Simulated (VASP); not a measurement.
# Gd3Sn7: formation energy of a vacancy on the Sn site, part 2 of 2

Aim: the formation energy and local structure of a vacancy on the Sn site in Gd3Sn7. The start is a cell from a database of measured crystal structures.

VASP 6.6.1, plane waves and PAW; the level of theory is named at each step.

Still holding for the runs below: The data set Gd_3 holds the 4f electrons frozen in the core, so no f bands or f moments appear.

So far. Step 5 (Reference Gd): The run ended after 2 ionic steps, 0.001 eV below its first step, once forces and stress met EDIFFG = -0.02. Step 5 (Reference Gd): Energy at zero smearing: -9.15498 eV.

### Step 6. The defect cell

This step: PBE, 4f electrons in the core; plane waves and PAW (Gd_3, Sn) (VASP 6.6.1).

System of this step: Gd4Sn9. The cell holds 39 atoms: 12 Gd and 27 Sn. Its edges and angles: a = 14.207 Å, b = 14.207 Å, c = 8.929 Å, α = 81.0°, β = 81.0°, γ = 138.8°. It derives from Gd3Sn7. Nearest the centre at fractional (0.000, 0.000, 0.250): Gd9 at 3.16 Å, Gd10 at 3.16 Å, Gd11 at 3.16 Å, Gd12 at 3.16 Å, Sn27 at 3.40 Å, Sn31 at 3.40 Å, Sn30 at 3.40 Å, Sn26 at 3.40 Å.

The host is treated as a metal, since its gap is under 0.3 eV or closed. The run keeps 4 symmetry operations, which cuts the number of k-points but bars distortions that break them. The atoms relax at the host's fixed cell.

INCAR reads:

```
SYSTEM = Gd4Sn9
PREC = Normal
ENCUT = 300
EDIFF = 1E-05
NELM = 120
ISMEAR = 1
SIGMA = 0.2
LREAL = Auto
ALGO = Fast
GGA = PE
NBANDS = 136
LASPH = .TRUE.
LORBIT = 11
LWAVE = .FALSE.
LCHARG = .TRUE.
KPAR = 4
IBRION = 2
NSW = 50
ISIF = 2
EDIFFG = -0.03
POTIM = 0.4
MAXMIX = 40
ISYM = 2
```

POSCAR reads:

```
Gd4Sn9
1.0
    2.2322112169     13.2992095390      4.4716625042
    2.2322112169    -13.2992095390      4.4716625042
    8.9288448676      0.0000000000      0.0000000000
Gd Sn
12 27
Direct
    0.1887224000      0.8112776000      0.2500000000
    0.1887224000      0.8112776000      0.7500000000
    0.6887224000      0.3112776000      0.5000000000
    0.6887224000      0.3112776000      0.0000000000
    0.8112776000      0.1887224000      0.2500000000
    0.8112776000      0.1887224000      0.7500000000
    0.3112776000      0.6887224000      0.5000000000
    0.3112776000      0.6887224000      0.0000000000
    0.2500000000      0.2500000000      0.8750000000
    0.2500000000      0.2500000000      0.3750000000
    0.7500000000      0.7500000000      0.1250000000
    0.7500000000      0.7500000000      0.6250000000
    0.0000000000      0.0000000000      0.7500000000
    0.5000000000      0.5000000000      0.5000000000
    0.5000000000      0.5000000000      0.0000000000
    0.3466247100      0.1533752900      0.1250000000
    0.3466247100      0.1533752900      0.6250000000
    0.8466247100      0.6533752900      0.3750000000
    0.8466247100      0.6533752900      0.8750000000
    0.1533752900      0.3466247100      0.1250000000
    0.1533752900      0.3466247100      0.6250000000
    0.6533752900      0.8466247100      0.3750000000
    0.6533752900      0.8466247100      0.8750000000
    0.4034060600      0.5965939400      0.2500000000
    0.4034060600      0.5965939400      0.7500000000
    0.9034060600      0.0965939400      0.5000000000
    0.9034060600      0.0965939400      0.0000000000
    0.5965939400      0.4034060600      0.2500000000
    0.5965939400      0.4034060600      0.7500000000
    0.0965939400      0.9034060600      0.5000000000
    0.0965939400      0.9034060600      0.0000000000
    0.5383514400      0.9616485600      0.1250000000
    0.5383514400      0.9616485600      0.6250000000
    0.0383514400      0.4616485600      0.3750000000
    0.0383514400      0.4616485600      0.8750000000
    0.9616485600      0.5383514400      0.1250000000
    0.9616485600      0.5383514400      0.6250000000
    0.4616485600      0.0383514400      0.3750000000
    0.4616485600      0.0383514400      0.8750000000
```

KPOINTS reads:

```
Automatic mesh
0
Gamma
3 3 3
0 0 0
```

Potentials, in the order of the species: Gd_3 and Sn (PBE family, release 64).

Command:

```
$ mpirun -np 4 vasp_std
```

Elapsed: 36 min, on 4 MPI ranks of AMD EPYC 7R43, shared host; peak memory 2.9 GiB; 2.4 h of CPU time.

The run keeps the 4 symmetry operations of its start, so it cannot find a distortion of lower symmetry.

The steps of the relaxation:

| step | energy less that of the first step (eV) | largest force (eV/Å) |
| --- | --- | --- |
| 1 | 0.0000 | 0.2914 |
| 2 | -0.0330 | 0.2610 |
| 3 | -0.0932 | 0.1420 |
| 4 | -0.1004 | 0.1645 |
| 5 | -0.1137 | 0.0940 |
| 6 | -0.1202 | 0.0785 |
| 7 | -0.1203 | 0.0581 |
| 8 | -0.1203 | 0.0650 |
| 9 | -0.1235 | 0.0429 |
| 10 | -0.1242 | 0.0366 |
| 11 | -0.1250 | 0.0166 |

The atoms that moved most (Å):

| atom | dx | dy | dz | length |
| --- | --- | --- | --- | --- |
| Sn30 | -0.045 | -0.083 | -0.001 | 0.095 |
| Sn26 | -0.045 | 0.083 | -0.001 | 0.095 |
| Sn31 | 0.045 | -0.083 | 0.001 | 0.095 |
| Sn27 | 0.045 | 0.083 | 0.001 | 0.095 |
| Sn16 | 0.000 | -0.076 | -0.031 | 0.082 |
| Sn20 | 0.000 | 0.076 | -0.031 | 0.082 |
| Sn18 | 0.000 | -0.076 | 0.031 | 0.082 |
| Sn22 | 0.000 | 0.076 | 0.031 | 0.082 |

The relaxed structure:

```xyz
39
Lattice="2.2322 13.2992 4.4717 2.2322 -13.2992 4.4717 8.9288 0.0000 0.0000" Properties=species:S:1:pos:R:3 pbc="T T T"
Gd    4.4644   -8.2680    4.4717
Gd    8.9288   -8.3135    4.4717
Gd    6.7017    5.0129    4.5003
Gd    2.2272    5.0129    4.4430
Gd    4.4644    8.2680    4.4717
Gd    8.9288    8.3135    4.4717
Gd    6.7017   -5.0129    4.5003
Gd    2.2272   -5.0129    4.4430
Gd    8.9102    0.0000    2.2397
Gd    4.4827    0.0000    2.2426
Gd    4.4462    0.0000    6.7007
Gd    8.9475    0.0000    6.7036
Sn    6.6966    0.0000    0.0000
Sn    6.6969    0.0000    4.5104
Sn    2.2320    0.0000    4.4329
Sn    2.2324    2.4945    2.2051
Sn    6.6952    2.5829    2.2173
Sn    6.6965    2.4945    6.7383
Sn   11.1625    2.5829    6.7260
Sn    2.2324   -2.4945    2.2051
Sn    6.6952   -2.5829    2.2173
Sn    6.6965   -2.4945    6.7383
Sn   11.1625   -2.5829    6.7260
Sn    4.4644   -2.5606    4.4717
Sn    8.9288   -2.5587    4.4717
Sn    6.6512   10.8130    4.4702
Sn    2.2776   10.8130    4.4731
Sn    4.4644    2.5606    4.4717
Sn    8.9288    2.5587    4.4717
Sn    6.6512  -10.8130    4.4702
Sn    2.2776  -10.8130    4.4731
Sn    4.4560   -5.6249    6.7054
Sn    8.9376   -5.6233    6.7105
Sn    4.4729   -5.6249    2.2379
Sn    8.9201   -5.6233    2.2328
Sn    4.4560    5.6249    6.7054
Sn    8.9376    5.6233    6.7105
Sn    4.4729    5.6249    2.2379
Sn    8.9201    5.6233    2.2328
```

This step gave:

| Item | Value |
| --- | --- |
| electronic cycles | 88 |
| electrons | 216 |
| free energy (TOTEN) | -180.3106 eV |
| energy at zero smearing | -180.3179 eV |
| Fermi energy | 4.881 eV |

Valence density in the ab plane at fractional z = 0.250, through the centre, with atoms of Gd and Sn within 0.45 Å of it. It is the smooth field of the valence electrons, not physical close to the nuclei.

Values in e/Å³, 13 rows by 16 columns, each cell a mean:
```
0.0 0.0 0.1 0.1 0.2 0.1 0.2 0.2 0.2 0.2 0.1 0.2 0.2 0.1 0.0 0.0
0.1 0.1 0.3 1.2 0.9 0.2 0.2 0.3 0.2 0.1 0.2 0.2 0.1 0.1 0.0 0.0
0.1 0.3 1.7 1.8 0.3 0.1 0.2 0.1 0.1 0.1 0.2 0.2 0.1 0.1 0.1 0.2
0.1 0.5 0.8 0.2 0.1 0.1 0.1 0.2 0.2 0.1 0.2 0.4 0.2 0.2 0.2 0.2
0.1 0.1 0.1 0.1 0.1 0.1 0.2 0.2 0.2 0.1 0.3 0.2 0.1 0.2 0.2 0.1
0.2 0.2 0.2 0.1 0.1 0.2 0.0 0.2 0.1 0.1 0.1 0.2 0.1 0.1 0.1 0.2
0.2 0.2 0.2 0.1 0.2 0.2 0.2 0.1 0.1 0.2 0.2 0.2 0.1 0.1 0.2 0.2
0.2 0.1 0.1 0.1 0.1 0.1 0.1 0.1 0.2 0.0 0.2 0.2 0.1 0.2 0.2 0.2
0.1 0.2 0.2 0.2 0.2 0.3 0.1 0.2 0.2 0.2 0.1 0.1 0.1 0.1 0.2 0.1
0.2 0.2 0.2 0.2 0.3 0.2 0.1 0.2 0.2 0.1 0.1 0.1 0.2 1.0 0.8 0.1
0.2 0.1 0.1 0.1 0.2 0.2 0.1 0.1 0.1 0.2 0.1 0.3 1.7 1.8 0.3 0.1
0.0 0.0 0.0 0.1 0.2 0.2 0.1 0.2 0.3 0.2 0.1 0.6 1.0 0.3 0.1 0.1
0.0 0.0 0.1 0.2 0.2 0.1 0.1 0.2 0.2 0.2 0.1 0.1 0.1 0.1 0.1 0.0
```
Columns run along a (14.2 Å), rows up along b (14.2 Å). Atoms in or near the plane, at fractional coordinates: Gd at (0.19, 0.81), Gd at (0.81, 0.19), Sn at (0.40, 0.60), Sn at (0.60, 0.40).

The run ended after 11 ionic steps, 0.125 eV below its first step, once the forces on the free atoms met EDIFFG = -0.03.

The 12 first neighbours (Gd and Sn) lie 3.32 Å from the site on average (3.16 to 3.41) in the perfect crystal and 3.27 Å on average after the relaxation (-1.5 %, spread from 3.18 to 3.33 Å).

### Step 7. Putting the energies together

This step: point defect, PBE; plane waves and PAW (VASP 6.6.1).

No new run; the numbers come from the runs before.

Numbers from this step:

```yaml
formation_energy_of_the_neutral_defect: 0.7490 eV
host_formation_enthalpy: -0.5910 eV/atom
```

Formation energy:

| formation energy (eV) | largest move (Å) |
| --- | --- |
| 0.749 | 0.09464 |

E_f is E(defect cell) less E(perfect cell), corrected for the atoms exchanged with their references.

References, in eV an atom: Sn -3.796 (crystal I4_1/amd) and Gd -4.577 (crystal P6_3/mmc). They were run at the supercell's cutoff and functional, without U, and count both elements from their own phases.

### Step 8. Summary of results

```
formation energy at charge 0 : 0.749 eV
host formation enthalpy      : -0.591 eV/atom
```

A vacancy on the Sn site costs 0.75 eV, with every exchanged atom at the energy of its element. The 12 first neighbours (Gd and Sn) lie 3.32 Å from the site on average (3.16 to 3.41) in the perfect crystal and 3.27 Å on average after the relaxation (-1.5 %, spread from 3.18 to 3.33 Å). With metallic smearing the value can move by tenths of an eV with the k mesh. The supercell of 40 atoms is small, so interactions between images remain.

[Lines on the potential files, build, host, timing and source positions are cut from VASP's logs without a mark.]

[Logs are printed without paths, hosts, clocks, repeated set-up lines and the standing remarks that a program may print on its own settings, such as how far it seeks lower states.]

[Hosts, paths, dates, database ids (printed as entryN), source tags and the programs' standing remarks are cut or masked in the printed files.]

[In band tables of VASP the shares of atoms and orbitals are scaled to a sum of 1 inside the atoms' spheres.]

[Runs that stopped without an error message from VASP are left out.]
